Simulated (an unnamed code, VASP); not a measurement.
# SiO2 (Stishovite) in two plane-wave programs, part 3 of 3

One calculation is typed for both programs; each brings its own data sets. How far apart do they land? The cell is taken from a series of runs on this material, whose earlier steps may have relaxed, scaled, displaced or heated it; both programs get it as it stands.

VASP 6.6.1 and the unnamed code.

So far: The structure; VASP: zone-centre phonons, PBEsol.

## Step 3: unnamed code: zone-centre phonons, PBEsol

Level of this step: the unnamed code beside VASP: Kohn-Sham DFT, plane waves, PBEsol (unnamed code).

The unnamed code runs on its PAW soft_1 files.

The same cell, functional and mesh now go to the unnamed code.

input.yaml

```yaml
crystal:
  lattice:
    - [4.1944757991, 0.0, 0.0]
    - [0.0, 4.1944757991, 0.0]
    - [0.0, 0.0, 2.6782501053]
  atoms:
    - { symbol: Si, position: [0.0, 0.0, 0.0] }
    - { symbol: Si, position: [0.5, 0.5, 0.5] }
    - { symbol: O, position: [0.3060523968, 0.3060523968, 0.0] }
    - { symbol: O, position: [0.1939476032, 0.8060523968, 0.5] }
    - { symbol: O, position: [0.6939476032, 0.6939476032, 0.0] }
    - { symbol: O, position: [0.8060523968, 0.1939476032, 0.5] }
kpoints:
  mp_grid: { grid: [6, 6, 8] }
hamiltonian:
  xc: pbesol
  pseudopotentials: { kind: paw, paw: { folder: soft_1 }, xc_functional: pbe }
scf:
  occupations: { method: fixed }
output:
  eigenvalues: true
phonons:
  method: dfpt
  qmesh: [2, 2, 2]
  temperatures: { t_max: 1000, t_step: 50 }
  qpath:
    path:
      - [[0.0, 0.0, 0.0], [0.0, 0.5, 0.0], [0.5, 0.5, 0.0], [0.0, 0.0, 0.0], [0.0, 0.0, 0.5], [0.0, 0.5, 0.5], [0.5, 0.5, 0.5], [0.0, 0.0, 0.5]]
      - [[0.0, 0.5, 0.0], [0.0, 0.5, 0.5]]
      - [[0.5, 0.5, 0.0], [0.5, 0.5, 0.5]]
    npoints: 10
basis:
  ecutwfc: 340
```

Launch:

```console
$ dft run input.yaml --threads 4 --pin off --max-ram 15360MiB --backend cpu --events-out ev --progress --plain --runs-dir out
```

Numbers of over 12 decimals in the logs are rounded to 6 here.

Log:

```text
Warning: basis.ecutwfc = 340 eV is below the records' recommended 420 eV, and the density's cutoff is lower with it unless basis.ecutrho_ratio is high enough to keep the records' density cutoff: compare with a run at a higher cutoff
Warning: phonons: the dynamical matrix that this run interpolates holds no multipole term above the dipole-dipole one, and a site of this crystal is no centre of inversion, so its interpolated transverse optical and acoustic branches and sound speeds can stay off near Gamma, and the density of states and the thermodynamics with them. What a run solves at a wave vector of phonons.qpoints, Gamma apart, where the deck admits one, is free of this, and under fd what a larger phonons.supercell samples
Engine: dft, aarch64-unknown-linux-gnu
Pseudopotentials: kind: paw
Pseudopotential: Si, paw, valence charge 4, recommended cutoff 420 eV (normal), soft_1/Si.paw
Pseudopotential: O, paw, valence charge 6, recommended cutoff 420 eV (normal), soft_1/O.paw
Functional definition: PBEsol
  exchange = pbesol_x
  correlation = pbesol_c
Crystal: 6 atoms, lattice volume = 47.120 Å³
Basis set: ecut = 340 eV, 673 PW (Γ), exchange–correlation on 60×60×36 points (8 copies of the dense FFT grid, shifted against one another)
Bands: 22, of which v1, the nominal top of the filled ones, is band 16 counted from 1 (15 counted from 0)
Symmetry: 16 space group operations
k-points: 50 of 288
Non-local potential: Si, projectors of the file, l = 0: 2, l = 1: 2, l = 2: 1
Non-local potential: O, projectors of the file, l = 0: 2, l = 1: 2, l = 2: 1
PAW form: soft (Blöchl's): semilocal exchange-correlation on the pseudo side does not see the compensation charge
PAW frozen core: Si, regenerated for the run's functional, and the local potential with it (the file was generated under x = pbe(κ = 0.804, μ = 0.219515), c = pbe(β = 0.066725))
PAW frozen core: O, regenerated for the run's functional, and the local potential with it (the file was generated under x = pbe(κ = 0.804, μ = 0.219515), c = pbe(β = 0.066725))
PAW one-centre angular grid: Si, 110 points (default); XC on 64 Gauss nodes
PAW one-centre angular grid: O, 110 points (default); XC on 64 Gauss nodes
Initial density: superposition of atomic densities (chi_scale 0.1, normalization cell, long waves kept (reshape's long-wave potential 0.00 eV rms))
Initial wavefunctions: pseudopotential atomic-orbital guess
Functional: x = pbesol(κ = 0.804, μ = 0.123457), c = pbesol(β = 0.046)
SCF iter   1: F=—  HF=-3494.352994 eV  |F-HF|=—  |Δ(HF+E_count)|=         —  Δρ=1.31e-1  dr2=6.69e0  ethr=3.10e-3  ⟨swp⟩=4.3  Hψ=4925  notcnv=0  defer=195
preconditioner: auto → none  [insulator: Δε(μ)=6.407 eV  Ē_g=19.354 eV  n_scr=10 (ndim 8)  ℏωp=30.6 eV  f_vac=0.000  ε∞_Penn≈3.5]
SCF iter   2: F=—  HF=-3492.635214 eV  |F-HF|=—  |Δ(HF+E_count)|=    1.72e0  Δρ=6.16e-2  dr2=6.27e-1  ethr=3.10e-3  ⟨swp⟩=3.0  Hψ=2627  notcnv=0  defer=170
SCF iter   3: F=—  HF=-3492.500401 eV  |F-HF|=—  |Δ(HF+E_count)|=   1.35e-1  Δρ=2.28e-2  dr2=8.63e-2  ethr=1.96e-3  ⟨swp⟩=2.1  Hψ=1838  notcnv=0  defer=199
SCF iter   4: F=—  HF=-3492.510643 eV  |F-HF|=—  |Δ(HF+E_count)|=   1.02e-2  Δρ=2.14e-3  dr2=8.96e-4  ethr=2.70e-4  ⟨swp⟩=2.0  Hψ=1267  notcnv=0  defer=200
SCF iter   5: F=—  HF=-3492.510950 eV  |F-HF|=—  |Δ(HF+E_count)|=   3.08e-4  Δρ=1.91e-4  dr2=8.93e-6  ethr=2.80e-6  ⟨swp⟩=2.2  Hψ=1764  notcnv=0  defer=200
SCF iter   6: F=—  HF=-3492.510959 eV  |F-HF|=—  |Δ(HF+E_count)|=   8.64e-6  Δρ=3.44e-5  dr2=3.37e-7  ethr=2.79e-8  ⟨swp⟩=2.0  Hψ=1790  notcnv=0  defer=87
SCF iter   7: F=—  HF=-3492.510960 eV  |F-HF|=—  |Δ(HF+E_count)|=   5.19e-7  Δρ=5.02e-6  dr2=6.44e-9  ethr=1.05e-9  ⟨swp⟩=2.2  Hψ=1703  notcnv=0  defer=86
SCF iter   8: F=—  HF=-3492.510960 eV  |F-HF|=—  |Δ(HF+E_count)|=   2.73e-9  Δρ=4.31e-7  dr2=4.59e-11  ethr=2.01e-11  ⟨swp⟩=2.0  Hψ=1696  notcnv=0  defer=86
SCF iter   9: F=-3492.510960 eV  HF=-3492.510960 eV  |F-HF|=1.82e-12  |Δ(HF+E_count)|=  4.27e-11  Δρ=4.62e-8  dr2=4.53e-13  ethr=1.00e-12  ⟨swp⟩=12.6  Hψ=7045  notcnv=0
SCF 1 converged in 9 iterations: F = -3492.510960 eV  dr2 = 4.53e-13
  greatest PAW one-centre occupation: 0.858 electrons in one spin orbital (limit 2), on the O atom at site 5 (counted from 0), in its partial waves of l = 0
k-points: 104 of 288 (irreducible under 2 space group operations, time reversal used)
Initial density: read from a saved state, or passed on in memory by an earlier SCF of this step, an earlier step, the calling program or the single point that the run made first
iter 1 solved again at ethr=1.38e-7 eV; its pass at ethr=3.10e-3 eV (dr2=4.40e-5 eV) is discarded
SCF iter   1: F=—  HF=-3492.510960 eV  |F-HF|=—  |Δ(HF+E_count)|=         —  Δρ=3.62e-7  dr2=4.88e-11  ethr=1.38e-7  ⟨swp⟩=3.0  Hψ=16769  notcnv=0  defer=416
[...]
NSCF: frozen V_eff on 200 k-points
DFPT response loops at q = (0, -0.5, -0.5) (fractional): preconditioner auto → none (the input reference at scf.mixing.eps_inf says where Resta's filter doesn't serve); β = 0.50; Broyden in place of MSR1
NSCF: frozen V_eff on 200 k-points
DFPT response loops at q = (-0.5, -0.5, 0) (fractional): mixed as the last ones told, above
NSCF: frozen V_eff on 200 k-points
[...]
E_closure    = 0.000000  (closes the sum)
  Σ components = -3492.510960   (vs F -3492.510960, Δ=0.00e0)
--- Band table (eV; the first three rows and the last of 50) ---
  k-point 0: bands = [... 12 lower, 7.7536, 9.3857, 9.3857, 10.2770, 15.6191, 16.7783, 18.5272, 18.5272, ... 2 higher]
  k-point 1: bands = [... 12 lower, 7.0351, 9.2368, 9.2368, 10.0915, 16.3603, 17.8664, 19.4160, 19.4160, ... 2 higher]
  k-point 2: bands = [... 12 lower, 5.8633, 8.7595, 8.7595, 9.4884, 17.5387, 19.9081, 20.1848, 21.2788, ... 2 higher]
  k-point 49: bands = [... 12 lower, 8.5125, 8.5125, 8.7209, 8.7209, 17.2460, 17.2460, 21.0155, 21.0155, ... 2 higher]
--- Phonons (Γ-DFPT): 4 representative perturbations + reference (Σ response iterations 12) ---
  ASR residual: 5.890e-5 → 0.000e0 eV/Å²; symmetrization residual: 8.558e-7 eV/Å²
  ASR residual per site (eV/Å²): 5.89e-5 5.89e-5 1.13e-5 1.13e-5 1.13e-5 1.13e-5
  Γ frequencies (cm⁻¹): 0.00 0.00 0.00 219.44 375.97 449.15 449.15 562.19 562.19 573.09 573.09 576.63 647.17 739.89 743.45 811.04 811.04 927.99
  Unit cell's response to a homogeneous field, on a k mesh of 6×6×8: 2 representative field directions (Σ response iterations 14)
  ε∞ (high-frequency dielectric tensor):
        3.426087    -0.000000     0.000000
        0.000000     3.426087     0.000000
        0.000000     0.000000     3.603196
  ε⁰ (static dielectric tensor): not given — the deck does not say what the cell's rigid motions are, and on a molecule in a box or a wire the rigid rotations would enter the sum over the modes at Γ. For a crystal or a slab, whose only rigid motions are the translations, set phonons.rigid_motions: translations.
  Born effective charges Z* (e; rows j = field, columns β = displacement):
    site 0:
         3.82562    0.38466    0.00000
         0.38466    3.82562    0.00000
         0.00000    0.00000    4.08890
    site 1:
         3.82562   -0.38466    0.00000
        -0.38466    3.82562    0.00000
         0.00000    0.00000    4.08890
    site 2:
        -1.91281   -0.59806    0.00000
        -0.59806   -1.91281    0.00000
         0.00000    0.00000   -2.04445
    site 3:
        -1.91281    0.59806    0.00000
         0.59806   -1.91281    0.00000
         0.00000    0.00000   -2.04445
    site 4:
        -1.91281   -0.59806    0.00000
        -0.59806   -1.91281    0.00000
         0.00000    0.00000   -2.04445
    site 5:
        -1.91281    0.59806    0.00000
         0.59806   -1.91281    0.00000
         0.00000    0.00000   -2.04445
  Z* charge neutrality: 1.066e-4 e pre-enforcement
  k-mesh period / interband length: 21.4 Å / 1.19 Å = 18.00 at k = (0.0000, 0.0000, 0.0000), direct gap 5.342 eV — 14 or more, which is no proof of convergence
  optical modes at Γ without the LO–TO term, one row a degenerate level:
      ω (cm⁻¹)  modes    IR ((D/Å)²/amu)
        219.44      1             0.0000
        375.97      1             0.0000
        449.15      2            61.1272
[...]
optical modes at Γ + LO–TO along q̂ = [1.0000, 0.0000, 0.0000]:
      ω (cm⁻¹)  modes    IR ((D/Å)²/amu)
[...]
optical modes at Γ + LO–TO along q̂ = [0.0000, 1.0000, 0.0000]:
      ω (cm⁻¹)  modes    IR ((D/Å)²/amu)
[...]
optical modes at Γ + LO–TO along q̂ = [0.0000, 0.0000, 1.0000]:
      ω (cm⁻¹)  modes    IR ((D/Å)²/amu)
[...]
562.19      2             8.6973
        573.09      2             0.0000
        576.63      1             0.0000
        739.89      1             0.0000
        743.45      1             0.0000
        811.04      2            25.0864
        927.99      1             0.0000
       1032.84      1            51.5774
--- Phonons (arbitrary-q DFPT): 6 irreducible q on the 2×2×2 mesh ---
  q = [0.0000, 0.0000, 0.0000] (star 1, of the zone-centre solve; hermiticity 5.54e-8, symmetrization 7.82e-15): -0.00 -0.00 0.00 219.44 375.97 449.15 449.15 562.19 562.19 573.09 573.09 576.63 647.17 739.89 743.45 811.04 811.04 927.99
  q = [0.0000, 0.0000, -0.5000] (star 1, 4 solved perturbations in 330 linear systems a pass and spin channel, the states on 100 of 288 k-point pairs; hermiticity 2.43e-8, symmetrization 8.10e-15): 391.21 391.21 392.37 392.37 437.72 437.72 448.32 448.32 626.40 626.40 629.44 629.44 712.37 712.37 810.87 810.87 870.78 870.78
  q = [0.0000, -0.5000, 0.0000] (star 2, 6 solved perturbations on 100 of 288 k-point pairs; hermiticity 5.34e-8, symmetrization 5.05e-15): 266.03 266.03 271.58 271.58 383.33 383.33 488.68 488.68 569.00 569.00 581.54 581.54 697.36 697.36 793.09 793.09 975.58 975.58
  q = [0.0000, -0.5000, -0.5000] (star 2, 6 solved perturbations on 100 of 288 k-point pairs; hermiticity 2.44e-8, symmetrization 6.87e-15): 337.68 337.68 364.32 364.32 402.52 402.52 446.63 446.63 566.19 566.19 668.21 668.21 775.44 775.44 806.99 806.99 860.09 860.09
  q = [-0.5000, -0.5000, 0.0000] (star 1, 4 solved perturbations in 330 linear systems a pass and spin channel, the states on 100 of 288 k-point pairs; hermiticity 6.18e-8, symmetrization 1.24e-14): 237.40 237.40 296.71 296.71 429.39 429.39 435.26 435.26 562.21 562.21 583.45 583.45 692.44 692.44 859.11 859.11 892.76 892.76
  q = [-0.5000, -0.5000, -0.5000] (star 1, 4 solved perturbations in 330 linear systems a pass and spin channel, the states on 100 of 288 k-point pairs; hermiticity 3.41e-8, symmetrization 1.27e-14): 295.06 295.06 419.31 419.31 431.83 431.83 450.22 450.22 616.08 616.08 618.05 618.05 737.91 737.91 744.30 744.30 889.21 889.21
  sum rule: each row above includes the acoustic sum rule's correction from the zone centre's row sums; it moved no ω² by more than (0.76 cm⁻¹)²
  mesh force constants: q→R imaginary residual 9.74e-18; ASR residual 5.890e-5 → 0.000e0 eV/Å²; symmetrization residual 2.132e-14 eV/Å²
  interpolated dispersion: 94 rows × 18 modes
  density of states and harmonic sums: on the 16×16×24 q-mesh, interpolated from the force constants of a 2×2×2 supercell (with the dipole–dipole term)
  largest difference from the sums on the solved wave vectors: F 3.74e-2 eV, S 7.08e-5 and C_V 3.12e-5 eV/K
  zero-point energy: 0.635560 eV/cell   skipped modes (ω ≤ 0): 3   left out of the sums: 2.71e-5 of the cell's modes: C_V's classical limit lies that fraction below 3 k_B per atom; for a crystal, a wire or a layer, F and S can be off by more, and a phonons.interpolated_qmesh denser along its periods is the remedy for the sampling
[key lines of the parts left out:]
SCF converged after 9 iterations
Free energy (F): -3492.510960 eV
Fermi energy:    10.277035 eV
```

It took 65 s on 4 threads of Arm Neoverse V1, shared host; peak memory 0.67 GiB.

The column dr2 measures how far the density is from self-consistency, as an energy; F and HF (Harris–Foulkes) agree once it is small.

## Step 4: Comparison

Known differences besides the potentials themselves: fixed occupations in the unnamed code, narrow Gaussian smearing in VASP; VASP's run holds the zone centre alone; the cutoff is 340 eV in the unnamed code and 600 eV in VASP; the unnamed code makes its cores anew for this functional, VASP keeps those of its PBE data sets; the unnamed code's log warns that its cutoff lies below the recommended one. Total energies have different zeros and are not compared.

The two programs side by side:

```tsv
quantity	unnamed code	VASP	difference
ε∞ xx	3.43	3.40	+0.68 %
ε∞ yy	3.43	3.40	+0.68 %
ε∞ zz	3.60	3.58	+0.74 %
Born charge of Si1 (mean of the diagonal) (e)	3.91	3.88	+0.03
Born charge of O3 (mean of the diagonal) (e)	-1.96	-1.94	-0.02
optical mode 1 (cm⁻¹)	219.4	217.6	+0.84 %
optical mode 2 (cm⁻¹)	376.0	378.3	-0.62 %
optical mode 3 to 4 (cm⁻¹)	449.1	452.8	-0.80 %
optical mode 5 to 6 (cm⁻¹)	562.2	565.8	-0.63 %
optical mode 7 to 8 (cm⁻¹)	573.1	577.0	-0.68 %
optical mode 9 (cm⁻¹)	576.6	579.1	-0.43 %
optical mode 10 (cm⁻¹)	647.2	653.7	-1.00 %
optical mode 11 (cm⁻¹)	739.9	741.2	-0.17 %
optical mode 12 (cm⁻¹)	743.5	749.5	-0.80 %
optical mode 13 to 14 (cm⁻¹)	811.0	813.4	-0.29 %
optical mode 15 (cm⁻¹)	928.0	929.4	-0.15 %
```

Modes are paired by rising frequency, not by their patterns, so a pair may set unlike modes beside each other; they are those without the splitting of longitudinal modes.

## Step 5: Summary of results

| Quantity | Value |
| --- | --- |
| r.m.s. difference of the optical zone-centre modes, each program's sorted by frequency (zone-centre phonons, PBEsol) | 3.6 cm⁻¹ |
| difference in optical mode 10 (zone-centre phonons, PBEsol) | -1.0 % |

What this shows: The r.m.s. difference of the optical zone-centre modes, each program's sorted by frequency is 3.6 cm⁻¹ (zone-centre phonons, PBEsol). Among the rows given in per cent, the largest difference of the zone-centre phonons, PBEsol pair is in optical mode 10, -1.0 %. Such differences can come from data sets, numerical settings and the points named under the comparisons, not from the functional's error against experiment.

[Lines on the potential files, build, host, timing and source positions are cut from VASP's logs without a mark.]

[Logs are printed without paths, hosts, clocks, repeated set-up lines and the standing remarks that a program may print on its own settings, such as how far it seeks lower states.]

[Hosts, paths, dates, database ids (printed as entryN), source tags and the programs' standing remarks are cut or masked in the printed files.]

[VASP runs that did not converge can be left out without a line of their own.]
